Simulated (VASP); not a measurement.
# ZrCu (Pm-3m) in VASP: relaxation of cell and atoms with r2SCAN

Aim: the relaxation of cell and atoms of ZrCu with r2SCAN.

All numbers are computed with VASP 6.6.1; they aren't measurements. Logs are shortened: lines on timing, memory, paths and dates and some standing lists are left out, and cuts for length are marked.

## Step 1: The cell of the first run

Symmetry: Pm-3m, No. 221, cubic system. Conventional cell: a = 3.253 Å, b = 3.253 Å, c = 3.253 Å, α = 90.00°, β = 90.00°, γ = 90.00°. Within 3.7 Å of Zr (site symmetry m-3m) lie 8 Cu at 2.82 Å and 6 Zr at 3.25 Å. Within 3.7 Å of Cu (site symmetry m-3m) lie 8 Zr at 2.82 Å and 6 Cu at 3.25 Å.

## Step 2: Relaxation of cell and atoms, r2SCAN, target pressure 40 GPa, at which the enthalpy is minimised

Contents of POSCAR:

```
ZrCu
1.0
    3.2526640000      0.0000000000      0.0000000000
    0.0000000000      3.2526640000      0.0000000000
    0.0000000000      0.0000000000      3.2526640000
Zr Cu
1 1
Direct
    0.5000000000      0.5000000000      0.5000000000
    0.0000000000      0.0000000000      0.0000000000
```

Contents of INCAR.step1:

```
SYSTEM = ZrCu
  PREC = Accurate
  ENCUT = 600
  ISMEAR = -1
  SIGMA = 0.1
  LREAL = .FALSE.
  LASPH = .TRUE.
  NELM = 100
  GGA = PE
  ALGO = Normal
  EDIFF = 1E-4
  LWAVE = .TRUE.
  LCHARG = .FALSE.
```

Contents of INCAR.step2:

```
SYSTEM = ZrCu
  PREC = Accurate
  ENCUT = 600
  EDIFF = 1E-6
  ISMEAR = -1
  SIGMA = 0.1
  LREAL = .FALSE.
  LASPH = .TRUE.
  NELM = 100
  ALGO = Normal
  ISIF = 3
  LWAVE = .FALSE.
  LCHARG = .FALSE.
  METAGGA = R2SCAN
  LMIXTAU = .TRUE.
  IBRION = 2
  NSW = 100
  EDIFFG = -0.005
  PSTRESS = 400.0
  ISTART = 1
```

Contents of KPOINTS:

```
regular mesh
0
G
  10 10 10
  0 0 0
```

Potentials or basis: VASP PAW PBE potentials, release 64 (Zr_sv, Cu).

On the command line:

```sh
> cat potpaw_PBE.64/Zr_sv/POTCAR potpaw_PBE.64/Cu/POTCAR > POTCAR
> cp INCAR.step1 INCAR
> mpirun -np 1 vasp_std > vasp.out
> cp INCAR.step2 INCAR
> mpirun -np 1 vasp_std > vasp.out
```

OUTCAR:

```text
SYSTEM = ZrCu
   PREC = Accurate
   ENCUT = 600
   EDIFF = 1E-6
   ISMEAR = -1
   LREAL = .FALSE.
   LASPH = .TRUE.
   NELM = 100
   ISIF = 3
   METAGGA = R2SCAN
   IBRION = 2
   NSW = 100
   EDIFFG = -0.005
   PSTRESS = 400.0
   ISTART = 1

 ion  position               nearest neighbor table
   1  0.500  0.500  0.500-   2 2.82   2 2.82   2 2.82   2 2.82   2 2.82   2 2.82   2 2.82   2 2.82

   2  0.000  0.000  0.000-   1 2.82   1 2.82   1 2.82   1 2.82   1 2.82   1 2.82   1 2.82   1 2.82

  LATTYP: Found a simple cubic cell.
 ALAT       =     3.2526640000

  Lattice vectors:

 A1 = (   3.2526640000,   0.0000000000,   0.0000000000)
 A2 = (   0.0000000000,   3.2526640000,   0.0000000000)
 A3 = (   0.0000000000,   0.0000000000,   3.2526640000)

Analysis of symmetry for initial positions (statically):
=====================================================================
 Subroutine PRICEL returns:
 Original cell was already a primitive cell.

 Routine SETGRP: Setting up the symmetry group for a
 simple cubic supercell.

 Subroutine GETGRP returns: Found 48 space group operations
 (whereof 48 operations were pure point group operations)
 out of a pool of 48 trial point group operations.

The static configuration has the point symmetry O_h .

Analysis of symmetry for dynamics (positions and initial velocities):
=====================================================================
 Subroutine PRICEL returns:
 Original cell was already a primitive cell.

 Routine SETGRP: Setting up the symmetry group for a
 simple cubic supercell.

 Subroutine GETGRP returns: Found 48 space group operations
 (whereof 48 operations were pure point group operations)
 out of a pool of 48 trial point group operations.

The dynamic configuration has the point symmetry O_h .

 Subroutine INISYM returns: Found 48 space group operations
 (whereof 48 operations are pure point group operations),
 and found     1 'primitive' translations

----------------------------------------------------------------------------------------

                                     Primitive cell

  volume of cell :      34.4126

  direct lattice vectors                    reciprocal lattice vectors
     3.252664000  0.000000000  0.000000000     0.307440301  0.000000000  0.000000000
     0.000000000  3.252664000  0.000000000     0.000000000  0.307440301  0.000000000
     0.000000000  0.000000000  3.252664000     0.000000000  0.000000000  0.307440301

  length of vectors
     3.252664000  3.252664000  3.252664000     0.307440301  0.307440301  0.307440301

  position of ions in fractional coordinates (direct lattice)
     0.500000000  0.500000000  0.500000000
     0.000000000  0.000000000  0.000000000

  ion indices of the primitive-cell ions
   primitive index   ion index
                 1           1
                 2           2

----------------------------------------------------------------------------------------

 KPOINTS: regular mesh

Automatic generation of k-mesh.
 Grid dimensions read from file:
 generate k-points for:   10   10   10

 Generating k-lattice:

  Cartesian coordinates                     Fractional coordinates (reciprocal lattice)
     0.030744030  0.000000000  0.000000000     0.100000000  0.000000000  0.000000000
     0.000000000  0.030744030  0.000000000     0.000000000  0.100000000  0.000000000
     0.000000000  0.000000000  0.030744030     0.000000000  0.000000000  0.100000000

  Length of vectors
     0.030744030  0.030744030  0.030744030

  Shift w.r.t. Gamma in fractional coordinates (k-lattice)
     0.000000000  0.000000000  0.000000000

 Subroutine IBZKPT returns following result:
 ===========================================

 Found     56 irreducible k-points:

 Following reciprocal coordinates:
            Coordinates               Weight
  0.000000  0.000000  0.000000      1.000000
  0.100000  0.000000  0.000000      6.000000
  0.200000  0.000000  0.000000      6.000000
  0.300000  0.000000  0.000000      6.000000
  0.400000  0.000000  0.000000      6.000000
  0.500000  0.000000  0.000000      3.000000
[... 16 lines left out ...]
  0.200000  0.100000  0.100000     24.000000
  0.300000  0.100000  0.100000     24.000000
 [... further k-points ...]
   k-points           NKPTS =     56   k-points in BZ     NKDIM =     56   number of bands    NBANDS=     15
   number of dos      NEDOS =    301   number of ions     NIONS =      2
   total plane-waves  NPLWV =  21952
   dimension x,y,z NGX =    28 NGY =   28 NGZ =   28
   dimension x,y,z NGXF=    56 NGYF=   56 NGZF=   56
   ions per type =               1   1
   NGX,Y,Z   is equivalent  to a cutoff of  14.31, 14.31, 14.31 a.u.
   NGXF,Y,Z  is equivalent  to a cutoff of  28.62, 28.62, 28.62 a.u.
 SYSTEM =  ZrCu
   PREC   = accura    normal or accurate (medium, high low for compatibility)
   ISTART =      1    job   : 0-new  1-cont  2-samecut
   ICHARG =      0    charge: 1-file 2-atom 10-const
   ISPIN  =      1    spin polarized calculation?
   LNONCOLLINEAR =      F non collinear calculations
   LSORBIT =      F    spin-orbit coupling
   LASPH  =      T    aspherical Exc in radial PAW
   ENCUT  =  600.0 eV  44.10 Ry    6.64 a.u.   6.50  6.50  6.50*2*pi/ulx,y,z
   NELM   =    100;   NELMIN=  2; NELMDL=  0     # of ELM steps
   EDIFF  = 0.1E-05   stopping-criterion for ELM
   LREAL  =      F    real-space projection
   EDIFFG = -.5E-02   stopping-criterion for IOM
   NSW    =    100    number of steps for IOM
   IBRION =      2    ionic relax: 0-MD 1-quasi-New 2-CG
   NFREE  =      1    steps in history (QN), initial steepest desc. (CG)
   ISIF   =      3    stress and relaxation
   ISYM   =      2    0-nonsym 1-usesym 2-fastsym
   POTIM  = 0.5000    time-step for ionic-motion
   TEBEG  =    0.0;   TEEND  =   0.0 temperature during run
   PSTRESS=  400.0 pullay stress
   NELECT =      23.0000    total number of electrons
   NUPDOWN=      -1.0000    fix difference up-down
   EMIN   =  10.00;   EMAX   =-10.00  energy-range for DOS
   EFERMI =   0.00;   METHOD = LEGACY
   ISMEAR =    -1;   SIGMA  =   0.10  broadening in eV -4-tet -1-fermi 0-gaus
   EFERMI_NEDOS =   21; number of points for ismear=-14 and -15
   IALGO  =     38    algorithm
   IMIX   =      4    mixing-type and parameters
     AMIX     =   0.40;   BMIX     =  1.00
     AMIX_MAG =   1.60;   BMIX_MAG =  1.00
  volume/ion in A,a.u.               =      17.21       116.11
  Fermi-wavevector in a.u.,A,eV,Ry     =   1.431347  2.704853 27.874990  2.048754
  Thomas-Fermi vector in A             =   2.551093
   LORBIT       =      0    0 simple, 1 ext, 2 COOP (PROOUT), +10 PAW based schemes
   METAGGA = R2SCAN    functional components
   LHFCALC =     F    Hartree Fock is set to
   AEXX    =    0.0000 exact exchange contribution
   IVDW    =     0    specifies the selected vdW correction
   LEPSILON=     F    determine dielectric tensor
   LRPA    =     F    only Hartree local field effects (RPA)
 conjugate gradient relaxation of ions
 non-spin polarized calculation
  energy-cutoff  :      600.00
  volume of cell :       34.41
 maximum number of plane-waves:      1189
 NGX is ok and might be reduce to    28
   NGX = 13   NGY = 13   NGZ = 13

--------------------------------------- Ionic step        1  -------------------------------------------

 number of electron      23.0000015 magnetization

 Free energy of the ion-electron system (eV)
  ---------------------------------------------------
  ext. energy  EPLUGINS =         0.00000000
  ---------------------------------------------------
  free energy    TOTEN  =       -33.81127256 eV

  energy without entropy =      -33.73034252  energy(sigma->0) =      -33.77080754

 E-fermi :   8.7298     XC(G=0): -12.7241

 val. band max:        8.7175458474   @ k =   0.5000   0.2000   0.2000
 cond. band min:       8.7693266629   @ k =   0.4000   0.2000   0.2000
 fundamental gap:      0.0517808155
 Fermi energy:         8.7297818982

 k-point     1 :       0.0000    0.0000    0.0000
  band No.  band energies     occupation
      1     -41.8550      2.00000
      2     -18.9635      2.00000
      3     -18.9635      2.00000
      4     -18.9635      2.00000
      5       1.0960      2.00000
      6       4.3688      2.00000
      7       4.3688      2.00000
      8       5.5642      2.00000
      9       5.5642      2.00000
     10       5.5642      2.00000
     11       8.6315      1.45528
     12       8.6315      1.45528
     13      12.9725      0.00000
     14      12.9725      0.00000
     15      12.9725      0.00000
[... 557 lines left out ...]
  FREE ENERGIE OF THE ION-ELECTRON SYSTEM (eV)
  ---------------------------------------------------
  free  energy   TOTEN  =       -33.2101611370 eV

  energy  without entropy=      -33.1465167878  energy(sigma->0) =      -33.17833896

  enthalpy is  TOTEN    =       -26.1315576504 eV   P V=        7.0786034866

--------------------------------------- Ionic step        5  -------------------------------------------

 number of electron      23.0000005 magnetization

 Free energy of the ion-electron system (eV)
  ---------------------------------------------------
  ext. energy  EPLUGINS =         0.00000000
  ---------------------------------------------------
  free energy    TOTEN  =       -33.12764930 eV

  energy without entropy =      -33.06499037  energy(sigma->0) =      -33.09631983

 E-fermi :  11.3674     XC(G=0): -13.9224

 val. band max:       11.3476511810   @ k =   0.2000   0.0000   0.0000
 cond. band min:      11.3818313014   @ k =   0.2000   0.1000   0.0000
 fundamental gap:      0.0341801204
 Fermi energy:        11.3674422723

 k-point     1 :       0.0000    0.0000    0.0000
  band No.  band energies     occupation
      1     -38.7223      2.00000
      2     -15.7208      2.00000
      3     -15.7208      2.00000
      4     -15.7208      2.00000
      5       2.9465      2.00000
      6       5.8268      2.00000
      7       5.8268      2.00000
      8       7.5385      2.00000
      9       7.5385      2.00000
     10       7.5385      2.00000
     11      11.2133      1.64744
     12      11.2133      1.64744
     13      16.6861      0.00000
     14      16.6861      0.00000
     15      16.6861      0.00000
[... 436 lines left out ...]
 POSITION                                       TOTAL-FORCE (eV/Angst)
 -----------------------------------------------------------------------------------
      1.51844      1.51844      1.51844        -0.000000      0.000000      0.000000
      0.00000      0.00000      0.00000         0.000000     -0.000000      0.000000
 -----------------------------------------------------------------------------------
    total drift:                               -0.000000      0.000000      0.000000

  FREE ENERGIE OF THE ION-ELECTRON SYSTEM (eV)
  ---------------------------------------------------
  free  energy   TOTEN  =       -33.1276492986 eV

  energy  without entropy=      -33.0649903661  energy(sigma->0) =      -33.09631983

  enthalpy is  TOTEN    =       -26.1351647604 eV   P V=        6.9924845382

 reached required accuracy - stopping structural energy minimisation
```

Wall time 9.6 min (1 thread of Intel Xeon Platinum 8259CL at 2.50GHz (Skylake/Cascade Lake), shared host); peak memory 0.2 GiB.

What came out:

- Free energy: -33.1276 eV
- Relaxed volume: 14.00 Å³/atom
- Relaxed cell: a = 3.037 Å, b = 3.037 Å, c = 3.037 Å, α = 90.00°, β = 90.00°, γ = 90.00°
- Space group after relaxing (to 0.1 Å): Pm-3m (No. 221)
- Energy change on relaxing (the run minimises the enthalpy): +341.8 meV/atom
- Ionic steps: 5
- Pressure after relaxing: 40.0 GPa
- Band gap on the k mesh: zero (an odd number of electrons rules out a gap without spin polarisation)

The path:
```
step  energy change (eV)  largest force (eV/Å)  pressure (GPa)  volume (Å³)
   1              0.0000                0.0000            0.44        34.41
   2             10.3269                0.0000          342.83        17.29
   3              0.4665                0.0000           31.17        28.99
   4              0.6011                0.0000           36.77        28.35
   5              0.6836                0.0000           39.99        28.01
```

Final structure:
```
Zr Cu
1.0
     3.03688    0.00000    0.00000
     0.00000    3.03688    0.00000
     0.00000    0.00000    3.03688
Zr Cu
1 1
Direct
  0.50000 0.50000 0.50000
  0.00000 0.00000 0.00000
```

Levels at points of the mesh, in eV from the Fermi level:
| k point | band 8 | band 9 | band 10 | band 11 | band 12 | band 13 | band 14 | band 15 |
| --- | --- | --- | --- | --- | --- | --- | --- | --- |
| (0.00, 0.00, 0.00) | -3.83 | -3.83 | -3.83 | -0.15 | -0.15 | 5.32 | 5.32 | 5.32 |
| (0.50, 0.00, 0.00) | -3.86 | -3.86 | -3.65 | -2.08 | -1.03 | 1.22 | 1.22 | 5.11 |
| (0.50, 0.50, 0.00) | -4.45 | -3.28 | -2.53 | 0.73 | 0.97 | 0.97 | 3.66 | 3.66 |
| (0.50, 0.50, 0.50) | -3.44 | -3.44 | -3.44 | -3.26 | -3.26 | 3.61 | 7.14 | 7.14 |

Caveat: the cell is relaxed towards a set pressure, so the run minimises the enthalpy, not the energy; the volume moved by over 15 % at a fixed basis, so the end points are rough; the PAW data sets were made with another functional, which shifts forces and pressure a little.

The gap in the log of VASP goes by the Fermi energy; the results here count the filled bands.